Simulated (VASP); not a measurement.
# CsCd4As3 (P4/mmm) in VASP: single point with r2SCAN

Aim: the single point of CsCd4As3 with r2SCAN.

Program: VASP 6.6.1. These are calculated values, not measurements. Logs are shortened: lines on timing, memory, paths and dates and some standing lists are left out, and cuts for length are marked.

## (1) The cell of the first run

It takes space group P4/mmm (No. 123, tetragonal). Conventional cell: a = 4.534 Å, b = 4.534 Å, c = 10.930 Å, α = 90.00°, β = 90.00°, γ = 90.00°. Within 5.1 Å of Cs (site symmetry 4/mmm) lie 8 As at 3.90 Å and 8 Cd at 4.34 Å and 4 Cs at 4.53 Å. Within 3.6 Å of Cd (site symmetry 2mm) lie 4 As at 2.71 to 2.88 Å and 5 Cd at 3.21 to 3.54 Å. Within 3.6 Å of As (site symmetry 4mm) lie 4 Cd at 2.71 Å. As (site symmetry 4/mmm) has 8 Cd at 2.88 Å within 3.8 Å.

## (2) Single point, r2SCAN

POSCAR reads:

```
CsCd4As3
1.0
    4.5337049981      0.0000000000      0.0000000000
    0.0000000000      4.5337049981      0.0000000000
    0.0000000000      0.0000000000     10.9298818228
Cs Cd As
1 4 3
Direct
    0.0000000000      0.0000000000      0.5000000000
    0.0000000000      0.5000000000      0.1617937102
    0.5000000000      0.0000000000      0.1617937102
    0.0000000000      0.5000000000      0.8382062898
    0.5000000000      0.0000000000      0.8382062898
    0.5000000000      0.5000000000      0.2972485790
    0.5000000000      0.5000000000      0.7027514210
    0.0000000000      0.0000000000      0.0000000000
```

INCAR.step1 reads:

```
ALGO = Normal ; EDIFF = 1E-4
ENCUT = 520 ; GGA = PE
ISMEAR = 0 ; LASPH = T
LCHARG = F ; LREAL = F
LWAVE = T ; NBANDS = 46
NELM = 60 ; PREC = Accurate
SIGMA = 0.02
```

INCAR.step2 reads:

```
ALGO = Normal ; EDIFF = 1E-7
ENCUT = 520 ; ISIF = 2
ISMEAR = 0 ; ISTART = 1
LASPH = T ; LCHARG = F
LMIXTAU = T ; LREAL = F
LWAVE = F ; METAGGA = R2SCAN
NBANDS = 46 ; NELM = 60
PREC = Accurate ; SIGMA = 0.02
```

KPOINTS reads:

```
k-points
0
Gamma
  6 6 4
```

Potentials or basis: VASP PAW PBE potentials, release 64 (Cs_sv, Cd, As).

Launch:

```
$ cat potpaw_PBE.64/Cs_sv/POTCAR potpaw_PBE.64/Cd/POTCAR potpaw_PBE.64/As/POTCAR > POTCAR
$ cp INCAR.step1 INCAR
$ mpirun -np 1 vasp_std > vasp.out
$ cp INCAR.step2 INCAR
$ mpirun -np 1 vasp_std > vasp.out
```

OUTCAR:

```text
EDIFF = 1E-7
   ENCUT = 520
   ISIF = 2
   ISMEAR = 0
   ISTART = 1
   LASPH = T
   LREAL = F
   METAGGA = R2SCAN
   NELM = 60
   PREC = Accurate

 ion  position               nearest neighbor table
   1  0.000  0.000  0.500-
   2  0.000  0.500  0.162-   6 2.71   6 2.71   8 2.88   8 2.88   3 3.21   3 3.21   3 3.21   3 3.21
                             4 3.54
   3  0.500  0.000  0.162-   6 2.71   6 2.71   8 2.88   8 2.88   2 3.21   2 3.21   2 3.21   2 3.21
                             5 3.54
   4  0.000  0.500  0.838-   7 2.71   7 2.71   8 2.88   8 2.88   5 3.21   5 3.21   5 3.21   5 3.21
                             2 3.54
   5  0.500  0.000  0.838-   7 2.71   7 2.71   8 2.88   8 2.88   4 3.21   4 3.21   4 3.21   4 3.21
                             3 3.54
   6  0.500  0.500  0.297-   2 2.71   3 2.71   3 2.71   2 2.71
   7  0.500  0.500  0.703-   4 2.71   5 2.71   5 2.71   4 2.71
   8  0.000  0.000  0.000-   2 2.88   3 2.88   4 2.88   5 2.88   2 2.88   4 2.88   3 2.88   5 2.88

  LATTYP: Found a simple tetragonal cell.
 ALAT       =     4.5337049981
 C/A-ratio  =     2.4108056937

  Lattice vectors:

 A1 = (   4.5337049981,   0.0000000000,   0.0000000000)
 A2 = (   0.0000000000,   4.5337049981,   0.0000000000)
 A3 = (   0.0000000000,   0.0000000000,  10.9298818228)

Analysis of symmetry for initial positions (statically):
=====================================================================
 Subroutine PRICEL returns:
 Original cell was already a primitive cell.

 Routine SETGRP: Setting up the symmetry group for a
 simple tetragonal supercell.

 Subroutine GETGRP returns: Found 16 space group operations
 (whereof 16 operations were pure point group operations)
 out of a pool of 16 trial point group operations.

The static configuration has the point symmetry D_4h.

Analysis of symmetry for dynamics (positions and initial velocities):
=====================================================================
 Subroutine PRICEL returns:
 Original cell was already a primitive cell.

 Routine SETGRP: Setting up the symmetry group for a
 simple tetragonal supercell.

 Subroutine GETGRP returns: Found 16 space group operations
 (whereof 16 operations were pure point group operations)
 out of a pool of 16 trial point group operations.

The dynamic configuration has the point symmetry D_4h.

 Subroutine INISYM returns: Found 16 space group operations
 (whereof 16 operations are pure point group operations),
 and found     1 'primitive' translations

----------------------------------------------------------------------------------------

                                     Primitive cell

  volume of cell :     224.6580

  direct lattice vectors                    reciprocal lattice vectors
     4.533704998  0.000000000  0.000000000     0.220570152  0.000000000  0.000000000
     0.000000000  4.533704998  0.000000000     0.000000000  0.220570152  0.000000000
     0.000000000  0.000000000 10.929881823     0.000000000  0.000000000  0.091492298

  length of vectors
     4.533704998  4.533704998 10.929881823     0.220570152  0.220570152  0.091492298

  position of ions in fractional coordinates (direct lattice)
     0.000000000  0.000000000  0.500000000
     0.000000000  0.500000000  0.161793710
     0.500000000  0.000000000  0.161793710
     0.000000000  0.500000000  0.838206290
     0.500000000  0.000000000  0.838206290
     0.500000000  0.500000000  0.297248579
     0.500000000  0.500000000  0.702751421
     0.000000000  0.000000000  0.000000000

  ion indices of the primitive-cell ions
   primitive index   ion index
                 1           1
                 2           2
                 3           3
                 4           4
                 5           5
                 6           6
                 7           7
                 8           8

----------------------------------------------------------------------------------------

 KPOINTS: k-points

Automatic generation of k-mesh.
 Grid dimensions read from file:
 generate k-points for:    6    6    4

 Generating k-lattice:

  Cartesian coordinates                     Fractional coordinates (reciprocal lattice)
     0.036761692  0.000000000  0.000000000     0.166666667  0.000000000  0.000000000
     0.000000000  0.036761692  0.000000000     0.000000000  0.166666667  0.000000000
     0.000000000  0.000000000  0.022873074     0.000000000  0.000000000  0.250000000

  Length of vectors
     0.036761692  0.036761692  0.022873074

  Shift w.r.t. Gamma in fractional coordinates (k-lattice)
     0.000000000  0.000000000  0.000000000

 Subroutine IBZKPT returns following result:
 ===========================================

 Found     30 irreducible k-points:

 Following reciprocal coordinates:
            Coordinates               Weight
  0.000000  0.000000  0.000000      1.000000
  0.166667  0.000000  0.000000      4.000000
  0.333333  0.000000  0.000000      4.000000
  0.500000  0.000000  0.000000      2.000000
  0.166667  0.166667  0.000000      4.000000
  0.333333  0.166667  0.000000      8.000000
[... 16 lines left out ...]
  0.333333  0.000000  0.500000      4.000000
  0.500000  0.000000  0.500000      2.000000
 [... further k-points ...]
   k-points           NKPTS =     30   k-points in BZ     NKDIM =     30   number of bands    NBANDS=     46
   number of dos      NEDOS =    301   number of ions     NIONS =      8
   total plane-waves  NPLWV = 108864
   dimension x,y,z NGX =    36 NGY =   36 NGZ =   84
   dimension x,y,z NGXF=    72 NGYF=   72 NGZF=  168
   ions per type =               1   4   3
   NGX,Y,Z   is equivalent  to a cutoff of  13.20, 13.20, 12.78 a.u.
   NGXF,Y,Z  is equivalent  to a cutoff of  26.40, 26.40, 25.55 a.u.
 SYSTEM =  unknown system
   PREC   = accura    normal or accurate (medium, high low for compatibility)
   ISTART =      1    job   : 0-new  1-cont  2-samecut
   ICHARG =      0    charge: 1-file 2-atom 10-const
   ISPIN  =      1    spin polarized calculation?
   LNONCOLLINEAR =      F non collinear calculations
   LSORBIT =      F    spin-orbit coupling
   LASPH  =      T    aspherical Exc in radial PAW
   ENCUT  =  520.0 eV  38.22 Ry    6.18 a.u.   8.43  8.43 20.32*2*pi/ulx,y,z
   NELM   =     60;   NELMIN=  2; NELMDL=  0     # of ELM steps
   EDIFF  = 0.1E-06   stopping-criterion for ELM
   LREAL  =      F    real-space projection
   EDIFFG = 0.1E-05   stopping-criterion for IOM
   NSW    =      0    number of steps for IOM
   IBRION =     -1    ionic relax: 0-MD 1-quasi-New 2-CG
   NFREE  =      0    steps in history (QN), initial steepest desc. (CG)
   ISIF   =      2    stress and relaxation
   ISYM   =      2    0-nonsym 1-usesym 2-fastsym
   POTIM  = 0.5000    time-step for ionic-motion
   TEBEG  =    0.0;   TEEND  =   0.0 temperature during run
   PSTRESS=    0.0 pullay stress
   NELECT =      72.0000    total number of electrons
   NUPDOWN=      -1.0000    fix difference up-down
   EMIN   =  10.00;   EMAX   =-10.00  energy-range for DOS
   EFERMI =   0.00;   METHOD = LEGACY
   ISMEAR =     0;   SIGMA  =   0.02  broadening in eV -4-tet -1-fermi 0-gaus
   EFERMI_NEDOS =   21; number of points for ismear=-14 and -15
   IALGO  =     38    algorithm
   IMIX   =      4    mixing-type and parameters
     AMIX     =   0.40;   BMIX     =  1.00
     AMIX_MAG =   1.60;   BMIX_MAG =  1.00
  volume/ion in A,a.u.               =      28.08       189.51
  Fermi-wavevector in a.u.,A,eV,Ry     =   1.120328  2.117112 17.077131  1.255134
  Thomas-Fermi vector in A             =   2.256973
   LORBIT       =      0    0 simple, 1 ext, 2 COOP (PROOUT), +10 PAW based schemes
   METAGGA = R2SCAN    functional components
   LHFCALC =     F    Hartree Fock is set to
   AEXX    =    0.0000 exact exchange contribution
   IVDW    =     0    specifies the selected vdW correction
   LEPSILON=     F    determine dielectric tensor
   LRPA    =     F    only Hartree local field effects (RPA)
 non-spin polarized calculation
 Gauss-broadening in eV      SIGMA  =   0.02
  energy-cutoff  :      520.00
  volume of cell :      224.66
 maximum number of plane-waves:      6077
 NGX is ok and might be reduce to    36
   NGX = 17   NGY = 17   NGZ = 41

 number of electron      72.0000001 magnetization

 Free energy of the ion-electron system (eV)
  ---------------------------------------------------
  ext. energy  EPLUGINS =         0.00000000
  ---------------------------------------------------
  free energy    TOTEN  =      -152.39611982 eV

  energy without entropy =     -152.39611982  energy(sigma->0) =     -152.39611982

 E-fermi :   2.3323     XC(G=0):  -9.7461

 val. band max:        2.2241161169   @ k =   0.0000   0.0000   0.0000
 cond. band min:       2.8339933543   @ k =   0.0000   0.0000   0.0000
 fundamental gap:      0.6098772374
 Fermi energy:         2.3323413194

 k-point     1 :       0.0000    0.0000    0.0000
  band No.  band energies     occupation
      1     -20.6064      2.00000
      2      -9.6141      2.00000
      3      -9.2235      2.00000
      4      -9.0841      2.00000
      5      -7.2924      2.00000
      6      -7.2679      2.00000
[... 38 lines left out ...]
     45       7.0177      0.00000
     46       7.5534      0.00000

 k-point     2 :       0.1667    0.0000    0.0000
  band No.  band energies     occupation
      1     -20.5998      2.00000
      2      -9.5465      2.00000
      3      -9.1546      2.00000
      4      -9.0695      2.00000
      5      -7.2440      2.00000
      6      -7.2179      2.00000
[... 38 lines left out ...]
     45       6.6097      0.00000
     46       7.6601      0.00000

 k-point     3 :       0.3333    0.0000    0.0000
  band No.  band energies     occupation
      1     -20.5867      2.00000
      2      -9.4059      2.00000
      3      -9.0537      2.00000
      4      -9.0094      2.00000
      5      -7.2191      2.00000
      6      -7.1732      2.00000
[... 1018 lines left out ...]
     45       7.3140      0.00000
     46       7.4137      0.00000

 k-point    24 :       0.5000    0.0000    0.5000
  band No.  band energies     occupation
      1     -20.5802      2.00000
      2      -9.3308      2.00000
      3      -9.0509      2.00000
      4      -8.9388      2.00000
      5      -7.2717      2.00000
      6      -7.1649      2.00000
[... 38 lines left out ...]
     45       7.2960      0.00000
     46       7.3970      0.00000

 [... further k-points ...]

------------------------ aborting loop because EDIFF is reached ----------------------------------------

  FORCE on cell =-STRESS in cart. coord.  units (eV):
  Direction    XX          YY          ZZ          XY          YZ          ZX
  --------------------------------------------------------------------------------------
  -------------------------------------------------------------------------------------
  Total        0.3592846      0.3592846      0.3617281      0.0000000      0.0000000      0.0000000
  in kB        2.5622840      2.5622840      2.5797101      0.0000000      0.0000000      0.0000000
  external PRESSURE =       2.5680927 kB  Pullay stress =       0.0000000 kB

 VOLUME and BASIS-vectors are now :
 -----------------------------------------------------------------------------
  energy-cutoff  :      520.00
  volume of cell :      224.66
      direct lattice vectors                 reciprocal lattice vectors
     4.533704998  0.000000000  0.000000000     0.220570152  0.000000000  0.000000000
     0.000000000  4.533704998  0.000000000     0.000000000  0.220570152  0.000000000
     0.000000000  0.000000000 10.929881823     0.000000000  0.000000000  0.091492298

 POSITION                                       TOTAL-FORCE (eV/Angst)
 -----------------------------------------------------------------------------------
      0.00000      0.00000      5.46494         0.000000      0.000000      0.000000
      0.00000      2.26685      1.76839        -0.000000      0.000000     -0.006026
      2.26685      0.00000      1.76839        -0.000000     -0.000000     -0.006026
      0.00000      2.26685      9.16150         0.000000      0.000000      0.006026
      2.26685      0.00000      9.16150         0.000000      0.000000      0.006026
      2.26685      2.26685      3.24889         0.000000      0.000000      0.049018
      2.26685      2.26685      7.68099         0.000000     -0.000000     -0.049018
      0.00000      0.00000      0.00000         0.000000      0.000000      0.000000
 -----------------------------------------------------------------------------------
    total drift:                                0.000000     -0.000000      0.000000

  FREE ENERGIE OF THE ION-ELECTRON SYSTEM (eV)
  ---------------------------------------------------
  free  energy   TOTEN  =      -152.3961198172 eV

  energy  without entropy=     -152.3961198172  energy(sigma->0) =     -152.39611982
```

Run time: 34 min. Hardware: 1 thread of Intel Xeon 8259CL, shared host; peak memory 0.54 GiB.

What came out:

| Quantity | Value |
| --- | --- |
| Free energy | -152.3961 eV |
| Pressure | 0.3 GPa |
| Largest force | 0.049 eV/Å |
| Band gap on the k mesh | 0.61 eV |

Forces on the atoms (eV/Å):
```
Cs   0.000  0.000  0.000
Cd   0.000  0.000 -0.006
Cd   0.000  0.000 -0.006
Cd   0.000  0.000  0.006
Cd   0.000  0.000  0.006
As   0.000  0.000  0.049
As   0.000  0.000 -0.049
As   0.000  0.000  0.000
```

Caveat: the PAW data sets were made with another functional, which shifts forces and pressure a little; spin-orbit coupling is left out, which moves the levels of the heavy elements.
